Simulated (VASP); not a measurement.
# KNaCl2 (R-3m) in VASP: notebook

Runs on KNaCl2. Level: PBEsol. Tasks: single point.

All numbers are computed with VASP 6.6.1; they aren't measurements. Logs are shortened: lines on timing, memory, paths and dates and some standing lists are left out, and cuts for length are marked.

**1. The cell of the first run**

It takes space group R-3m (No. 166, trigonal). The conventional cell has a = 3.999 Å, b = 3.999 Å, c = 22.517 Å, α = 90.00°, β = 90.00°, γ = 120.00°. K (site symmetry -3m) has 6 Cl at 3.04 Å and 6 K at 4.00 Å within 4.0 Å. Na (site symmetry -3m) has 6 Cl at 2.91 Å within 3.8 Å. Within 3.8 Å of Cl (site symmetry 3m) lie 3 Na at 2.91 Å and 3 K at 3.04 Å.

**2. Single point, PBEsol**

Input file INCAR:

```
ALGO = Normal
EDIFF = 1E-6
ENCUT = 520
GGA = PS
ISIF = 2
ISMEAR = -1
LASPH = T
LCHARG = T
LELF = T
LREAL = F
LVHAR = T
LWAVE = F
NBANDS = 23
NELM = 60
PREC = Accurate
SIGMA = 0.35
```

Input file KPOINTS:

```
k-points
0
Gamma
  6 6 6
```

Input file POSCAR:

```
KNaCl2
1.0
    1.9995459102      1.1544383695      7.5057621347
   -1.9995459102      1.1544383695      7.5057621347
    0.0000000000     -2.3088767390      7.5057621347
K Na Cl
1 1 2
Direct
    0.5000000000      0.5000000000      0.5000000000
    0.0000000000      0.0000000000      0.0000000000
    0.7452938125      0.7452938125      0.7452938125
    0.2547061875      0.2547061875      0.2547061875
```

Potentials or basis: VASP PAW PBE potentials, release 64 (K_sv, Na_pv, Cl).

Run with:

```sh
$ cat potpaw_PBE.64/K_sv/POTCAR potpaw_PBE.64/Na_pv/POTCAR potpaw_PBE.64/Cl/POTCAR > POTCAR
$ mpirun -np 1 vasp_std > vasp.out
```

OUTCAR:

```text
EDIFF = 1E-6
   ENCUT = 520
   GGA = PS
   ISIF = 2
   ISMEAR = -1
   LASPH = T
   LREAL = F
   NELM = 60
   PREC = Accurate

 ion  position               nearest neighbor table
   1  0.500  0.500  0.500-   4 3.04   3 3.04   4 3.04   4 3.04   3 3.04   3 3.04
   2  0.000  0.000  0.000-
   3  0.745  0.745  0.745-   1 3.04   1 3.04   1 3.04
   4  0.255  0.255  0.255-   1 3.04   1 3.04   1 3.04

  LATTYP: Found a trigonal (rhomboedric) cell.
 ALAT       =     7.8528578886
 COS(alpha) =     0.8703306662

  Lattice vectors:

 A1 = (   1.9995459102,   1.1544383695,   7.5057621347)
 A2 = (  -1.9995459102,   1.1544383695,   7.5057621347)
 A3 = (   0.0000000000,  -2.3088767390,   7.5057621347)

Analysis of symmetry for initial positions (statically):
=====================================================================
 Subroutine PRICEL returns:
 Original cell was already a primitive cell.

 Routine SETGRP: Setting up the symmetry group for a
 trigonal (rhombohedral) supercell.

 Subroutine GETGRP returns: Found 12 space group operations
 (whereof 12 operations were pure point group operations)
 out of a pool of 12 trial point group operations.

The static configuration has the point symmetry D_3d.

Analysis of symmetry for dynamics (positions and initial velocities):
=====================================================================
 Subroutine PRICEL returns:
 Original cell was already a primitive cell.

 Routine SETGRP: Setting up the symmetry group for a
 trigonal (rhombohedral) supercell.

 Subroutine GETGRP returns: Found 12 space group operations
 (whereof 12 operations were pure point group operations)
 out of a pool of 12 trial point group operations.

The dynamic configuration has the point symmetry D_3d.

 Subroutine INISYM returns: Found 12 space group operations
 (whereof 12 operations are pure point group operations),
 and found     1 'primitive' translations

----------------------------------------------------------------------------------------

                                     Primitive cell

  volume of cell :     103.9557

  direct lattice vectors                    reciprocal lattice vectors
     1.999545910  1.154438370  7.505762135     0.250056774  0.144370346  0.044410325
    -1.999545910  1.154438370  7.505762135    -0.250056774  0.144370346  0.044410325
     0.000000000 -2.308876739  7.505762135     0.000000000 -0.288740692  0.044410325

  length of vectors
     7.852857889  7.852857889  7.852857889     0.292136037  0.292136037  0.292136037

  position of ions in fractional coordinates (direct lattice)
     0.500000000  0.500000000  0.500000000
     0.000000000  0.000000000  0.000000000
     0.745293813  0.745293813  0.745293813
     0.254706187  0.254706187  0.254706187

  ion indices of the primitive-cell ions
   primitive index   ion index
                 1           1
                 2           2
                 3           3
                 4           4

----------------------------------------------------------------------------------------

 KPOINTS: k-points

Automatic generation of k-mesh.
 Grid dimensions read from file:
 generate k-points for:    6    6    6

 Generating k-lattice:

  Cartesian coordinates                     Fractional coordinates (reciprocal lattice)
     0.041676129  0.024061724  0.007401721     0.166666667  0.000000000  0.000000000
    -0.041676129  0.024061724  0.007401721     0.000000000  0.166666667  0.000000000
     0.000000000 -0.048123449  0.007401721     0.000000000  0.000000000  0.166666667

  Length of vectors
     0.048689339  0.048689339  0.048689339

  Shift w.r.t. Gamma in fractional coordinates (k-lattice)
     0.000000000  0.000000000  0.000000000

 Subroutine IBZKPT returns following result:
 ===========================================

 Found     32 irreducible k-points:

 Following reciprocal coordinates:
            Coordinates               Weight
  0.000000  0.000000  0.000000      1.000000
  0.166667 -0.000000  0.000000      6.000000
  0.333333 -0.000000 -0.000000      6.000000
  0.500000 -0.000000  0.000000      3.000000
  0.166667  0.166667  0.000000      6.000000
  0.333333  0.166667  0.000000     12.000000
[... 16 lines left out ...]
  0.500000  0.500000  0.166667      6.000000
 -0.333333  0.500000  0.166667     12.000000
 [... further k-points ...]
   k-points           NKPTS =     32   k-points in BZ     NKDIM =     32   number of bands    NBANDS=     23
   number of dos      NEDOS =    301   number of ions     NIONS =      4
   total plane-waves  NPLWV = 216000
   dimension x,y,z NGX =    60 NGY =   60 NGZ =   60
   dimension x,y,z NGXF=   120 NGYF=  120 NGZF=  120
   ions per type =               1   1   2
   NGX,Y,Z   is equivalent  to a cutoff of  12.70, 12.70, 12.70 a.u.
   NGXF,Y,Z  is equivalent  to a cutoff of  25.40, 25.40, 25.40 a.u.
 SYSTEM =  unknown system
   PREC   = accura    normal or accurate (medium, high low for compatibility)
   ISTART =      0    job   : 0-new  1-cont  2-samecut
   ICHARG =      2    charge: 1-file 2-atom 10-const
   ISPIN  =      1    spin polarized calculation?
   LNONCOLLINEAR =      F non collinear calculations
   LSORBIT =      F    spin-orbit coupling
   LASPH  =      T    aspherical Exc in radial PAW
   ENCUT  =  520.0 eV  38.22 Ry    6.18 a.u.  14.60 14.60 14.60*2*pi/ulx,y,z
   NELM   =     60;   NELMIN=  2; NELMDL= -5     # of ELM steps
   EDIFF  = 0.1E-05   stopping-criterion for ELM
   LREAL  =      F    real-space projection
   EDIFFG = 0.1E-04   stopping-criterion for IOM
   NSW    =      0    number of steps for IOM
   IBRION =     -1    ionic relax: 0-MD 1-quasi-New 2-CG
   NFREE  =      0    steps in history (QN), initial steepest desc. (CG)
   ISIF   =      2    stress and relaxation
   ISYM   =      2    0-nonsym 1-usesym 2-fastsym
   POTIM  = 0.5000    time-step for ionic-motion
   TEBEG  =    0.0;   TEEND  =   0.0 temperature during run
   PSTRESS=    0.0 pullay stress
   NELECT =      30.0000    total number of electrons
   NUPDOWN=      -1.0000    fix difference up-down
   EMIN   =  10.00;   EMAX   =-10.00  energy-range for DOS
   EFERMI =   0.00;   METHOD = LEGACY
   ISMEAR =    -1;   SIGMA  =   0.35  broadening in eV -4-tet -1-fermi 0-gaus
   EFERMI_NEDOS =   21; number of points for ismear=-14 and -15
   IALGO  =     38    algorithm
   IMIX   =      4    mixing-type and parameters
     AMIX     =   0.40;   BMIX     =  1.00
     AMIX_MAG =   1.60;   BMIX_MAG =  1.00
  volume/ion in A,a.u.               =      25.99       175.38
  Fermi-wavevector in a.u.,A,eV,Ry     =   1.081847  2.044394 15.924163  1.170393
  Thomas-Fermi vector in A             =   2.217874
   LORBIT       =      0    0 simple, 1 ext, 2 COOP (PROOUT), +10 PAW based schemes
   GGA     = PS    functional components
   LHFCALC =     F    Hartree Fock is set to
   AEXX    =    0.0000 exact exchange contribution
   IVDW    =     0    specifies the selected vdW correction
   LEPSILON=     F    determine dielectric tensor
   LRPA    =     F    only Hartree local field effects (RPA)
 non-spin polarized calculation
  energy-cutoff  :      520.00
  volume of cell :      103.96
 maximum number of plane-waves:      2821
 NGX is ok and might be reduce to    60
   NGX = 29   NGY = 29   NGZ = 29

 number of electron      29.9999995 magnetization

 Free energy of the ion-electron system (eV)
  ---------------------------------------------------
  ext. energy  EPLUGINS =         0.00000000
  ---------------------------------------------------
  free energy    TOTEN  =       -13.86013725 eV

  energy without entropy =      -13.85755476  energy(sigma->0) =      -13.85884601

 E-fermi :   1.9356     XC(G=0):  -8.1304

 val. band max:       -1.0978856452   @ k =   0.0000   0.0000   0.0000
 cond. band min:       3.6529609122   @ k =   0.0000   0.0000   0.0000
 fundamental gap:      4.7508465574
 Fermi energy:         1.9356233053

 k-point     1 :       0.0000    0.0000    0.0000
  band No.  band energies     occupation
      1     -28.2956      2.00000
      2     -22.0667      2.00000
      3     -22.0667      2.00000
      4     -22.0614      2.00000
      5     -13.7191      2.00000
      6     -13.6172      2.00000
[... 15 lines left out ...]
     22       8.9357      0.00000
     23       8.9357      0.00000

 k-point     2 :       0.1667   -0.0000    0.0000
  band No.  band energies     occupation
      1     -28.2890      2.00000
      2     -22.0710      2.00000
      3     -22.0676      2.00000
      4     -22.0603      2.00000
      5     -13.6497      2.00000
      6     -13.6004      2.00000
[... 15 lines left out ...]
     22       8.8635      0.00000
     23       9.1101      0.00000

 k-point     3 :       0.3333   -0.0000   -0.0000
  band No.  band energies     occupation
      1     -28.2758      2.00000
      2     -22.0795      2.00000
      3     -22.0695      2.00000
      4     -22.0579      2.00000
      5     -13.5828      2.00000
      6     -13.4850      2.00000
[... 15 lines left out ...]
     22       9.1462      0.00000
     23       9.2220      0.00000

 k-point     4 :       0.5000   -0.0000    0.0000
  band No.  band energies     occupation
      1     -28.2692      2.00000
      2     -22.0837      2.00000
      3     -22.0704      2.00000
      4     -22.0567      2.00000
      5     -13.5807      2.00000
      6     -13.3868      2.00000
[... 15 lines left out ...]
     22       9.1327      0.00000
     23       9.6577      0.00000

 k-point     5 :       0.1667    0.1667    0.0000
  band No.  band energies     occupation
      1     -28.2890      2.00000
      2     -22.0710      2.00000
      3     -22.0676      2.00000
      4     -22.0603      2.00000
      5     -13.6711      2.00000
      6     -13.5777      2.00000
[... 434 lines left out ...]
 k-point    22 :      -0.1667    0.3333    0.1667
  band No.  band energies     occupation
      1     -28.2692      2.00000
      2     -22.0815      2.00000
      3     -22.0726      2.00000
      4     -22.0567      2.00000
      5     -13.5542      2.00000
      6     -13.4155      2.00000
[... 15 lines left out ...]
     22       9.3816      0.00000
     23       9.6417      0.00000

 k-point    23 :       0.5000    0.5000    0.1667
  band No.  band energies     occupation
      1     -28.2758      2.00000
      2     -22.0795      2.00000
      3     -22.0695      2.00000
      4     -22.0579      2.00000
      5     -13.5988      2.00000
      6     -13.4681      2.00000
[... 15 lines left out ...]
     22       9.3756      0.00000
     23       9.4555      0.00000

 k-point    24 :      -0.3333    0.5000    0.1667
  band No.  band energies     occupation
      1     -28.2692      2.00000
      2     -22.0815      2.00000
      3     -22.0726      2.00000
      4     -22.0567      2.00000
      5     -13.5436      2.00000
      6     -13.4281      2.00000
[... 15 lines left out ...]
     22       9.2420      0.00000
     23       9.8030      0.00000

 [... further k-points ...]

------------------------ aborting loop because EDIFF is reached ----------------------------------------

  FORCE on cell =-STRESS in cart. coord.  units (eV):
  Direction    XX          YY          ZZ          XY          YZ          ZX
  --------------------------------------------------------------------------------------
  -------------------------------------------------------------------------------------
  Total        0.6121489      0.6121489     -1.2152873      0.0000000      0.0000000      0.0000000
  in kB        9.4345128      9.4345128    -18.7301549      0.0000000      0.0000000      0.0000000
  external PRESSURE =       0.0462902 kB  Pullay stress =       0.0000000 kB

 VOLUME and BASIS-vectors are now :
 -----------------------------------------------------------------------------
  energy-cutoff  :      520.00
  volume of cell :      103.96
      direct lattice vectors                 reciprocal lattice vectors
     1.999545910  1.154438370  7.505762135     0.250056774  0.144370346  0.044410325
    -1.999545910  1.154438370  7.505762135    -0.250056774  0.144370346  0.044410325
     0.000000000 -2.308876739  7.505762135     0.000000000 -0.288740692  0.044410325

 POSITION                                       TOTAL-FORCE (eV/Angst)
 -----------------------------------------------------------------------------------
      0.00000      0.00000     11.25864        -0.000000     -0.000000      0.000000
      0.00000      0.00000      0.00000         0.000000      0.000000      0.000000
      0.00000      0.00000     16.78199         0.000000      0.000000     -0.280372
      0.00000      0.00000      5.73529         0.000000     -0.000000      0.280372
 -----------------------------------------------------------------------------------
    total drift:                                0.000000      0.000000     -0.000000

  FREE ENERGIE OF THE ION-ELECTRON SYSTEM (eV)
  ---------------------------------------------------
  free  energy   TOTEN  =       -13.8601372511 eV

  energy  without entropy=      -13.8575547595  energy(sigma->0) =      -13.85884601
```

It took 2.9 min on 1 thread of Intel Xeon Platinum 8488C (Sapphire Rapids), shared host; peak memory 0.48 GiB.

What came out:

- Free energy: -13.8601 eV
- Pressure: 0.0 GPa
- Largest force: 0.280 eV/Å
- Band gap on the k mesh: 4.75 eV

Forces in eV/Å, atoms in the order of the input:
```
K    0.000  0.000  0.000
Na   0.000  0.000  0.000
Cl   0.000  0.000 -0.280
Cl   0.000  0.000  0.280
```

Stress tensor (GPa, compression positive):
```
 0.94  0.00  0.00
 0.00  0.94  0.00
 0.00  0.00 -1.87
```

Levels at points of the mesh, in eV from the valence-band top:
```csv
k point,band 12,band 13,band 14,band 15,band 16,band 17,band 18,band 19
"(0.00, 0.00, 0.00)",-0.21,-0.21,0.00,0.00,4.75,7.29,7.55,9.05
"(0.50, 0.00, 0.00)",-0.96,-0.62,-0.49,-0.27,6.77,7.92,8.02,8.39
"(0.50, 0.50, 0.00)",-0.72,-0.70,-0.39,-0.38,6.47,7.14,7.69,9.64
"(0.50, 0.50, 0.50)",-0.13,-0.13,-0.08,-0.08,6.01,6.17,7.34,9.19
```

Caveat: so wide a smearing shifts energies and pressures; the PAW data sets were made with another functional, which shifts forces and pressure a little.

[end of part 1 of 2]
